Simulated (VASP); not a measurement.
# CdSnAs2 (I-42d) in VASP: single point with PBEsol

Aim: the single point of CdSnAs2 with PBEsol.

Program: VASP 6.6.1. These are calculated values, not measurements. Logs are shortened: lines on timing, memory, paths and dates and some standing lists are left out, and cuts for length are marked.

## (1) The cell of the first run

It takes space group I-42d (No. 122, tetragonal). The conventional cell has a = 6.298 Å, b = 6.298 Å, c = 12.399 Å, α = 90.00°, β = 90.00°, γ = 90.00°. Within 3.6 Å of Cd (site symmetry -4) lie 4 As at 2.73 Å. Within 3.6 Å of Sn (site symmetry -4) lie 4 As at 2.70 Å. Within 3.6 Å of As (site symmetry 2) lie 2 Sn at 2.70 Å and 2 Cd at 2.73 Å.

## (2) Single point, PBEsol (30.74 Å³/atom)

Input file INCAR:

```
PREC = Accurate ; ENCUT = 520
EDIFF = 1E-6 ; ISMEAR = 0
SIGMA = 0.01 ; LREAL = F
LASPH = T ; NELM = 80
ALGO = Normal ; ISIF = 2
LWAVE = F ; LCHARG = T
GGA = PS ; LELF = T
LVHAR = T ; NBANDS = 46
```

Input file KPOINTS:

```
regular mesh
0
Gamma
  8 8 8
```

Input file POSCAR:

```
CdSnAs2
1.0
   -3.1492260110      3.1492260110      6.1995372702
    3.1492260110     -3.1492260110      6.1995372702
    3.1492260110      3.1492260110     -6.1995372702
Cd Sn As
2 2 4
Direct
    0.0000000000      0.0000000000      0.0000000000
    0.7500000000      0.2500000000      0.5000000000
    0.2500000000      0.7500000000      0.5000000000
    0.5000000000      0.5000000000      0.0000000000
    0.6214421289      0.6250000000      0.4964421289
    0.3750000000      0.8714421289      0.9964421289
    0.1285578711      0.1250000000      0.5035578711
    0.8750000000      0.3785578711      0.0035578711
```

Potentials or basis: VASP PAW PBE potentials, release 64 (Cd, Sn_d, As).

Started as:

```console
> cat potpaw_PBE.64/Cd/POTCAR potpaw_PBE.64/Sn_d/POTCAR potpaw_PBE.64/As/POTCAR > POTCAR
> mpirun -np 1 vasp_std > vasp.out
```

OUTCAR:

```text
PREC = Accurate
   ENCUT = 520
   EDIFF = 1E-6
   ISMEAR = 0
   LREAL = F
   LASPH = T
   NELM = 80
   ISIF = 2
   GGA = PS

 ion  position               nearest neighbor table
   1  0.000  0.000  0.000-   6 2.73   8 2.73   5 2.73   7 2.73
   2  0.750  0.250  0.500-   5 2.73   7 2.73   6 2.73   8 2.73
   3  0.250  0.750  0.500-   5 2.70   6 2.70   7 2.70   8 2.70
   4  0.500  0.500  0.000-   5 2.70   6 2.70   7 2.70   8 2.70
   5  0.621  0.625  0.496-   3 2.70   4 2.70   1 2.73   2 2.73
   6  0.375  0.871  0.996-   3 2.70   4 2.70   2 2.73   1 2.73
   7  0.129  0.125  0.504-   3 2.70   4 2.70   2 2.73   1 2.73
   8  0.875  0.379  0.004-   3 2.70   4 2.70   1 2.73   2 2.73

  LATTYP: Found a body centered tetragonal cell.
 ALAT       =     6.2984520220
 C/A-ratio  =     1.9685907739

  Lattice vectors:

 A1 = (  -3.1492260110,   3.1492260110,   6.1995372702)
 A2 = (   3.1492260110,  -3.1492260110,   6.1995372702)
 A3 = (   3.1492260110,   3.1492260110,  -6.1995372702)

Analysis of symmetry for initial positions (statically):
=====================================================================
 Subroutine PRICEL returns:
 Original cell was already a primitive cell.

 Routine SETGRP: Setting up the symmetry group for a
 body centered tetragonal supercell.

 Subroutine GETGRP returns: Found  8 space group operations
 (whereof  4 operations were pure point group operations)
 out of a pool of 16 trial point group operations.

The static configuration has the point symmetry S_4 .
 The point group associated with its full space group is D_2d.

Analysis of symmetry for dynamics (positions and initial velocities):
=====================================================================
 Subroutine PRICEL returns:
 Original cell was already a primitive cell.

 Routine SETGRP: Setting up the symmetry group for a
 body centered tetragonal supercell.

 Subroutine GETGRP returns: Found  8 space group operations
 (whereof  4 operations were pure point group operations)
 out of a pool of 16 trial point group operations.

The dynamic configuration has the point symmetry S_4 .
 The point group associated with its full space group is D_2d.

 Subroutine INISYM returns: Found  8 space group operations
 (whereof  4 operations are pure point group operations),
 and found     1 'primitive' translations
[... 102 lines left out ...]
   LNONCOLLINEAR =      F non collinear calculations
   LSORBIT =      F    spin-orbit coupling
   LASPH  =      T    aspherical Exc in radial PAW
   ENCUT  =  520.0 eV  38.22 Ry    6.18 a.u.  14.19 14.19 14.19*2*pi/ulx,y,z
   NELM   =     80;   NELMIN=  2; NELMDL= -5     # of ELM steps
   EDIFF  = 0.1E-05   stopping-criterion for ELM
   LREAL  =      F    real-space projection
[... 7 lines left out ...]
   TEBEG  =    0.0;   TEEND  =   0.0 temperature during run
   PSTRESS=    0.0 pullay stress
   NELECT =      72.0000    total number of electrons
   NUPDOWN=      -1.0000    fix difference up-down
   EMIN   =  10.00;   EMAX   =-10.00  energy-range for DOS
   EFERMI =   0.00;   METHOD = LEGACY
   ISMEAR =     0;   SIGMA  =   0.01  broadening in eV -4-tet -1-fermi 0-gaus
   EFERMI_NEDOS =   21; number of points for ismear=-14 and -15
   IALGO  =     38    algorithm
   IMIX   =      4    mixing-type and parameters
     AMIX     =   0.40;   BMIX     =  1.00
     AMIX_MAG =   1.60;   BMIX_MAG =  1.00
  volume/ion in A,a.u.               =      30.74       207.46
  Fermi-wavevector in a.u.,A,eV,Ry     =   1.087035  2.054197 16.077245  1.181644
  Thomas-Fermi vector in A             =   2.223185
   LORBIT       =      0    0 simple, 1 ext, 2 COOP (PROOUT), +10 PAW based schemes
   GGA     = PS    functional components
   LHFCALC =     F    Hartree Fock is set to
   AEXX    =    0.0000 exact exchange contribution
   IVDW    =     0    specifies the selected vdW correction
   LEPSILON=     F    determine dielectric tensor
   LRPA    =     F    only Hartree local field effects (RPA)
 non-spin polarized calculation
 Gauss-broadening in eV      SIGMA  =   0.01
  energy-cutoff  :      520.00
  volume of cell :      245.94
 maximum number of plane-waves:      6667
 NGX is ok and might be reduce to    60
   NGX = 29   NGY = 29   NGZ = 29

 number of electron      72.0000003 magnetization

 Free energy of the ion-electron system (eV)
  ---------------------------------------------------
  ext. energy  EPLUGINS =         0.00000000
  ---------------------------------------------------
  free energy    TOTEN  =       -31.71285548 eV

  energy without entropy =      -31.71285548  energy(sigma->0) =      -31.71285548

 E-fermi :   2.4312     XC(G=0):  -8.8555

 val. band max:        2.3761525989   @ k =   0.1250   0.0000  -0.0000
 cond. band min:       2.4699013734   @ k =   0.0000   0.0000   0.0000
 fundamental gap:      0.0937487745
 Fermi energy:         2.4311878749

 k-point     1 :       0.0000    0.0000    0.0000
  band No.  band energies     occupation
      1     -18.9739      2.00000
      2     -18.9710      2.00000
      3     -18.9710      2.00000
      4     -18.9649      2.00000
      5     -18.9573      2.00000
      6     -18.9573      2.00000
[... 1165 lines left out ...]
     45       7.2250      0.00000
     46       7.4262      0.00000

 [... further k-points ...]

------------------------ aborting loop because EDIFF is reached ----------------------------------------

  FORCE on cell =-STRESS in cart. coord.  units (eV):
  Direction    XX          YY          ZZ          XY          YZ          ZX
  --------------------------------------------------------------------------------------
  -------------------------------------------------------------------------------------
  Total       -6.2174351     -6.2174351     -6.2246830      0.0000000      0.0000000      0.0000000
  in kB      -40.5037206    -40.5037206    -40.5509375      0.0000000      0.0000000      0.0000000
  external PRESSURE =     -40.5194595 kB  Pullay stress =       0.0000000 kB

 VOLUME and BASIS-vectors are now :
 -----------------------------------------------------------------------------
  energy-cutoff  :      520.00
  volume of cell :      245.94
      direct lattice vectors                 reciprocal lattice vectors
    -3.149226011  3.149226011  6.199537270     0.000000000  0.158769170  0.080651181
     3.149226011 -3.149226011  6.199537270     0.158769170  0.000000000  0.080651181
     3.149226011  3.149226011 -6.199537270     0.158769170  0.158769170  0.000000000

 POSITION                                       TOTAL-FORCE (eV/Angst)
 -----------------------------------------------------------------------------------
      0.00000      0.00000      0.00000        -0.000000      0.000000     -0.000000
     -0.00000      3.14923      3.09977        -0.000000     -0.000000      0.000000
      3.14923     -0.00000      3.09977        -0.000000      0.000000     -0.000000
      0.00000      0.00000      6.19954        -0.000000     -0.000000     -0.000000
      1.57461      1.55220      4.64965        -0.000000     -0.008405      0.000000
      4.70143      1.57461      1.54988        -0.008405      0.000000      0.000000
      1.57461      1.59702     -1.54988        -0.000000      0.008405      0.000000
     -1.55220      1.57461      7.74942         0.008405      0.000000      0.000000
 -----------------------------------------------------------------------------------
    total drift:                               -0.000000     -0.000000     -0.000000

  FREE ENERGIE OF THE ION-ELECTRON SYSTEM (eV)
  ---------------------------------------------------
  free  energy   TOTEN  =       -31.7128554819 eV

  energy  without entropy=      -31.7128554819  energy(sigma->0) =      -31.71285548
```

OSZICAR:

```text
N       E                     dE             d eps       ncg     rms          rms(c)
DAV:   1     0.660699628928E+03    0.66070E+03   -0.32696E+04  5660   0.167E+03
DAV:   2     0.560387640757E+02   -0.60466E+03   -0.58551E+03  5472   0.473E+02
DAV:   3    -0.283514047082E+02   -0.84390E+02   -0.82668E+02  6262   0.157E+02
DAV:   4    -0.326475632352E+02   -0.42962E+01   -0.42698E+01  6390   0.364E+01
DAV:   5    -0.327502231737E+02   -0.10266E+00   -0.10258E+00  6480   0.616E+00    0.729E+00
DAV:   6    -0.317912728703E+02    0.95895E+00   -0.20084E+00  6412   0.106E+01    0.562E+00
DAV:   7    -0.317226749916E+02    0.68598E-01   -0.74418E-01  6542   0.339E+00    0.238E+00
DAV:   8    -0.317136997891E+02    0.89752E-02   -0.71312E-02  6094   0.194E+00    0.450E-01
DAV:   9    -0.317128056756E+02    0.89411E-03   -0.14313E-02  6134   0.101E+00    0.102E-01
DAV:  10    -0.317127130581E+02    0.92618E-04   -0.15047E-03  6564   0.329E-01    0.691E-02
DAV:  11    -0.317128612991E+02   -0.14824E-03   -0.63700E-04  6662   0.108E-01    0.243E-02
DAV:  12    -0.317128512157E+02    0.10083E-04   -0.10541E-04  5566   0.667E-02    0.176E-02
DAV:  13    -0.317128562955E+02   -0.50798E-05   -0.14437E-05  5536   0.315E-02    0.625E-03
DAV:  14    -0.317128554819E+02    0.81362E-06   -0.36841E-06  5522   0.145E-02
   1 F= -.31712855E+02 E0= -.31712855E+02  d E =-.341376E-11
```

stdout:

```text
POSCAR found type information on POSCAR CdSnAs
 POSCAR found :  3 types and       8 ions
 scaLAPACK will be used
 -----------------------------------------------------------------------------
|                                                                             |
|                                                                             |
|     You enforced a specific xc type in the INCAR file but a different       |
|     I HOPE YOU KNOW WHAT YOU ARE DOING!                                     |
|                                                                             |
 -----------------------------------------------------------------------------

 LDA part: xc-table for (Slater+PW92), standard interpolation
 POSCAR, INCAR and KPOINTS ok, starting setup
 FFT: planning ... GRIDC
 FFT: planning ... GRID_SOFT
 FFT: planning ... GRID
 WAVECAR not read
 entering main loop
```

Run time: 32 min. Hardware: 1 thread of Intel Xeon 8259CL, shared host; peak memory 0.9 GiB.

What came out:

```yaml
Free_energy: -31.7129 eV
Pressure: -4.1 GPa
Largest_force: 0.008 eV/Å
Band_gap_on_the_k_mesh: 0.09 eV
```

Forces on the atoms (eV/Å):
```
Cd   0.000  0.000  0.000
Cd   0.000  0.000  0.000
Sn   0.000  0.000  0.000
Sn   0.000  0.000  0.000
As   0.000 -0.008  0.000
As  -0.008  0.000  0.000
As   0.000  0.008  0.000
As   0.008  0.000  0.000
```

Caveat: the cell stands under tension; semilocal functionals underestimate gaps, and a narrow one can read as zero; the PAW data sets were made with another functional, which shifts forces and pressure a little; spin-orbit coupling is left out, which moves the levels of the heavy elements.
